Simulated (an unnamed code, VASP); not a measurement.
# Cross-check of AlWO4 (Cmmm) between VASP and the unnamed code, part 2 of 2

Wanted: the spread between two codes on one cell, functional and k mesh. The cell is taken from a series of runs on this material, whose earlier steps may have relaxed, scaled, displaced or heated it; both programs get it as it stands.

VASP 6.6.1 and the unnamed code.

So far: The starting structure; VASP: relaxation of cell and atoms, PBEsol.

**3. The unnamed code: relaxation of cell and atoms, PBEsol**

Level of this step: the unnamed code beside VASP: Kohn-Sham DFT, plane waves, PBEsol (unnamed code).

The unnamed code runs on its PAW soft_1 files.

The same cell, functional, mesh and smearing now go to the unnamed code.

input.yaml reads:

```yaml
crystal:
  lattice:
    - [3.1717343, -3.3217253, 0.0]
    - [3.1717343, 3.3217253, 0.0]
    - [0.0, 0.0, 2.8221635]
  atoms:
    - { symbol: Al, position: [0.5, 0.5, 0.0] }
    - { symbol: W, position: [0.0, 0.0, 0.5] }
    - { symbol: O, position: [0.30170365, 0.30170365, 0.5] }
    - { symbol: O, position: [0.69829635, 0.69829635, 0.5] }
    - { symbol: O, position: [0.78470739, 0.21529261, 0.0] }
    - { symbol: O, position: [0.21529261, 0.78470739, 0.0] }
basis:
  ecutwfc: 420
  xc_grid: 2
hamiltonian:
  xc: pbesol
  pseudopotentials: { kind: paw, paw: { folder: soft_1 }, xc_functional: pbe }
kpoints:
  mp_grid: { grid: [6, 6, 9] }
scf:
  occupations: { method: fermi_dirac, width: 0.01 }
  max_iter: 150
output:
  forces: true
  stress: true
relax:
  f_tol: 0.01
  max_steps: 60
  cell: {}
checkpoint:
  write: "../pbesol.run"
  compress: false
  write_wavefunctions: false
  write_every: 100000
```

Run with:

```bash
$ dft run input.yaml --threads 4 --pin off --max-ram 6594MiB --backend cpu --events-out ev --progress --plain --runs-dir out
```

Numbers of over 12 decimals in the logs are rounded to 6 here.

The log of the run:

```text
Engine: dft, aarch64-unknown-linux-gnu
Pseudopotentials: kind: paw
Pseudopotential: Al, paw, valence charge 3, recommended cutoff 420 eV (normal), soft_1/Al.paw
Pseudopotential: W, paw, valence charge 14, recommended cutoff 420 eV (normal), soft_1/W.paw
Pseudopotential: O, paw, valence charge 6, recommended cutoff 420 eV (normal), soft_1/O.paw
Functional definition: PBEsol
  exchange = pbesol_x
  correlation = pbesol_c
Crystal: 6 atoms, lattice volume = 59.467 Å³
Basis set: ecut = 420 eV, 1149 PW (Γ), exchange–correlation on 64×64×40 points (8 copies of the dense FFT grid, shifted against one another)
Bands: 27, of which v1, the nominal top of the filled ones, is band 21 counted from 1 (20 counted from 0)
Symmetry: 8 space group operations
Space group: Cmmm (ITA 65), of the structure as read, at distance tolerance 3.9e-5 Å
k-points: 65 of 324
Non-local potential: Al, projectors of the file, l = 0: 2, l = 1: 2, l = 2: 1
Non-local potential: W, projectors of the file, l = 0: 3, l = 1: 2, l = 2: 2, l = 3: 1
Non-local potential: O, projectors of the file, l = 0: 2, l = 1: 2, l = 2: 1
PAW form: soft (Blöchl's): semilocal exchange-correlation on the pseudo side does not see the compensation charge
PAW frozen core: Al, regenerated for the run's functional, and the local potential with it (the file was generated under x = pbe(κ = 0.804, μ = 0.219515), c = pbe(β = 0.066725))
PAW frozen core: W, regenerated for the run's functional, and the local potential with it (the file was generated under x = pbe(κ = 0.804, μ = 0.219515), c = pbe(β = 0.066725))
PAW frozen core: O, regenerated for the run's functional, and the local potential with it (the file was generated under x = pbe(κ = 0.804, μ = 0.219515), c = pbe(β = 0.066725))
PAW one-centre angular grid: Al, 110 points (default); XC on 64 Gauss nodes
PAW one-centre angular grid: W, 590 points (default); XC on 64 Gauss nodes
PAW one-centre angular grid: O, 110 points (default); XC on 64 Gauss nodes
Initial density: superposition of atomic densities (chi_scale 0.1, normalization cell, long waves kept (reshape's long-wave potential 0.02 eV rms))
Initial wavefunctions: pseudopotential atomic-orbital guess
Functional: x = pbesol(κ = 0.804, μ = 0.123457), c = pbesol(β = 0.046)
SCF iter   1: F=—  HF=-13031.877282 eV  |F-HF|=—  |Δ(HF+E_count)|=         —  Δρ=1.10e-1  dr2=6.95e0  ethr=3.10e-3  ⟨swp⟩=6.2  Hψ=8260  notcnv=0
preconditioner: auto → Kerker (q_TF=auto, 2.564 Å⁻¹)  [metal: Δε(μ)=0.017 eV  Ē_g=14.359 eV  σ=0.010 eV  W_gap=0.39  n_scr=10 (ndim 8)  ℏωp=27.7 eV  f_vac=0.000  D(μ)=4.77/eV (n_scr^D=56)]
SCF iter   2: F=—  HF=-13030.435361 eV  |F-HF|=—  |Δ(HF+E_count)|=    1.44e0  Δρ=4.02e-2  dr2=4.95e-1  ethr=3.10e-3  ⟨swp⟩=2.4  Hψ=3663  notcnv=0  defer=112
preconditioner: auto → none  [insulator: Δε(μ)=0.027 eV  Ē_g=13.598 eV  σ=0.010 eV  W_gap=0.58  n_scr=10 (ndim 8)  ℏωp=27.7 eV  f_vac=0.000  D(μ)=3.06/eV (n_scr^D=34)  ε∞_Penn≈5.1]
SCF iter   3: F=—  HF=-13030.345659 eV  |F-HF|=—  |Δ(HF+E_count)|=   8.97e-2  Δρ=1.73e-2  dr2=7.50e-2  ethr=1.21e-3  ⟨swp⟩=2.0  Hψ=2207  notcnv=0  defer=112
SCF iter   4: F=—  HF=-13030.340827 eV  |F-HF|=—  |Δ(HF+E_count)|=   4.83e-3  Δρ=1.50e-3  dr2=1.01e-3  ethr=1.83e-4  ⟨swp⟩=3.0  Hψ=3009  notcnv=0  defer=112
SCF iter   5: F=—  HF=-13030.340803 eV  |F-HF|=—  |Δ(HF+E_count)|=   2.34e-5  Δρ=3.68e-4  dr2=3.73e-5  ethr=2.47e-6  ⟨swp⟩=2.0  Hψ=2949  notcnv=0  defer=112
SCF iter   6: F=—  HF=-13030.340763 eV  |F-HF|=—  |Δ(HF+E_count)|=   4.03e-5  Δρ=5.77e-5  dr2=1.95e-6  ethr=9.10e-8  ⟨swp⟩=2.0  Hψ=2498  notcnv=0  defer=112
SCF iter   7: F=-13030.340763 eV  HF=-13030.340763 eV  |F-HF|=3.89e-9  |Δ(HF+E_count)|=   2.68e-7  Δρ=1.10e-5  dr2=3.42e-8  ethr=2.44e-10  ⟨swp⟩=3.1  Hψ=7139  notcnv=0
SCF 1 converged in 7 iterations: F = -13030.340763 eV  dr2 = 3.42e-8
  greatest PAW one-centre occupation: 0.999 electrons in one spin orbital (limit 2), on the W atom at site 1 (counted from 0), in its partial waves of l = 0
relax step   1: F+E_penalty+E_count = -13030.34076278 eV  Δ(F+E_penalty+E_count) = +0.000e0 eV  max|allowed force component| = 3.414e-1 eV/Å  Δτ_max = 0.0000 Å  P = -0.755 GPa  Ω = 59.467 Å³  (7 SCF iters, dr2 threshold 1.00e-7 eV, accepted)
[...]
relax step   3: F+E_penalty+E_count = -13030.34540663 eV  Δ(F+E_penalty+E_count) = -6.462e-5 eV  max|allowed force component| = 8.121e-3 eV/Å  Δτ_max = 0.0017 Å  P = +0.109 GPa  Ω = 59.448 Å³  energy of the carried Pulay correction = +6.039e-5 eV  (6 SCF iters, dr2 threshold 6.00e-7 eV, accepted)
[...]
relax step   4: F+E_penalty+E_count = -13030.34532724 eV  Δ(F+E_penalty+E_count) = +7.939e-5 eV  max|allowed force component| = 2.674e-3 eV/Å  Δτ_max = 0.0004 Å  P = -0.001 GPa  Ω = 59.478 Å³  energy of the carried Pulay correction = -3.508e-5 eV  (6 SCF iters, dr2 threshold 6.21e-8 eV, accepted)
[...]
relax step   5: F+E_penalty+E_count = -13030.34538175 eV  Δ(F+E_penalty+E_count) = -5.451e-5 eV  max|allowed force component| = 2.667e-3 eV/Å  Δτ_max = 0.0000 Å  P = -0.000 GPa  Ω = 59.478 Å³  stress off target by 2.91e-2 GPa  SCF on the basis re-selected at this cell (its energy is not comparable with the rows above)  (8 SCF iters)
basis re-selected at this cell: Δ(F+E_penalty+E_count) = -5.451e-5 eV, ΔP = +0.001 GPa vs the last step (what re-selecting the basis moved, of the pressure what is left beyond the Pulay correction that the steps carried, after the strain that the cell walked since its last selection, with what the two solves' SCF thresholds leave and, on support functions, any second-order correction that the steps lacked; it is no m [...]
SCF converged after 8 iterations
Free energy (F): -13030.345382 eV
Harris-Foulkes:  -13030.345382 eV  (|F-HF|=7.28e-12)
Internal energy: -13030.344112 eV  (E = F + TS)
E sigma→0 (E₀):  -13030.344747 eV
Entropy (-TS):   -0.001269 eV (-0.212 meV/atom)
Fermi energy:    12.010279 eV
--- Per-component energies (eV) ---
  E_band       = -200.046212
  E_kinetic    = 1121.619972
  E_local      = -2344.552794  (includes V_loc(G=0)·N_el)
  E_nonlocal   = 197.748861
  E_hartree    = 895.107306
  E_xc         = -586.162992
  E_vxc        = -623.515590  (∫ρ·V_xc dr)
  E_paw        = -9536.378242  (= ΣΔE_a)
  E_vpaw       = -341.564542  (= ΣTr[D̂ρ^β])
  E_aug_tail   = 0.003269  (compensation charges beyond the density's cutoff)
  E_ewald      = -2778.111641
  E_core_change = 0.382148  (= ΣΔE_core)
  E_smearing   = -0.001269  (= −TS)
  E_closure    = -0.000000  (closes the sum)
  Σ components = -13030.345382   (vs F -13030.345382, Δ=0.00e0)
--- Forces (eV/Å), atoms counted from 1 ---
  atom   1  Al     0.00000000     0.00000000     0.00000000
  atom   2  W      0.00000000     0.00000000     0.00000000
  atom   3  O      0.00256159     0.00000000     0.00000000
  atom   4  O     -0.00256159     0.00000000     0.00000000
  atom   5  O      0.00000000    -0.00266721     0.00000000
  atom   6  O      0.00000000     0.00266721     0.00000000
  max |Σ_I F_I| component: 4.34e-19 eV/Å
--- Stress (GPa, compression-positive) ---
        0.004714       0.000000       0.000000
        0.000000       0.023060       0.000000
        0.000000       0.000000      -0.029110
  P = ⅓ Tr σ = -0.0004 GPa (-0.004 kbar)
--- Relaxed structure (4 steps of the walk, 4 accepted, 1 SCFs on fresh bases) ---
  F+E_penalty+E_count = -13030.34538175 eV   max|allowed force component| = 2.667e-3 eV/Å   (the final SCF, on the basis selected at the relaxed cell)
  cell:  # Å, volume = 59.4775 Å³
    - [3.172059, -3.322566, 0.0]
    - [3.172059, 3.322566, 0.0]
    - [0.0, 0.0, 2.821682]
  atoms:
    - { symbol: Al, position: [0.5, 0.5, 0.0] }
    - { symbol: W, position: [0, 0, 0.500000] }
    - { symbol: O, position: [0.300532, 0.300532, 0.500000] }
    - { symbol: O, position: [0.699468, 0.699468, 0.500000] }
    - { symbol: O, position: [0.785788, 0.214212, 0.0] }
    - { symbol: O, position: [0.214212, 0.785788, 0.0] }
```

It took 7.2 s on 4 threads of Arm Neoverse V1, shared host; peak memory 0.42 GiB.

**4. Comparison**

Known differences besides the potentials themselves: the data sets hold 41 valence electrons in the unnamed code (on its PAW soft_1 files) and 33 in VASP; the cutoff is 420 eV in the unnamed code and 600 eV in VASP; the unnamed code makes its cores anew for this functional, VASP keeps those of its PBE data sets; the unnamed code adds a Pulay correction to the stress that steers its cell, VASP none. Total energies have different zeros and are not compared.

Compared:

```
                                         quantity  unnamed  VASP  difference
                                      volume (Å³)   59.48  59.57     -0.16 %
edge a after relaxation, in the typed setting (Å)   4.594  4.598     -0.10 %
edge c after relaxation, in the typed setting (Å)   2.822  2.821     +0.04 %
```

**5. What came out**

```json
{
 "difference in volume (relaxation of cell and atoms, PBEsol)": "-0.16 %"
}
```

**Reading.** The difference in volume is -0.16 % (relaxation of cell and atoms, PBEsol), within the 1.2 % picked in this series as the mark of a large difference, as far as the stopping tolerances let one tell. The data sets hold unlike numbers of valence electrons (41 in the unnamed code and 33 in VASP), so part of the differences may come from the potentials. How closely two codes agree says nothing of how well the functional describes the real material.

[Lines on the potential files, build, host, timing and source positions are cut from VASP's logs without a mark.]

[Logs are printed without paths, hosts, clocks, repeated set-up lines and the standing remarks that a program may print on its own settings, such as how far it seeks lower states.]

[Hosts, paths, dates, database ids (printed as entryN), source tags and the programs' standing remarks are cut or masked in the printed files.]

[VASP runs that did not converge can be left out without a line of their own.]
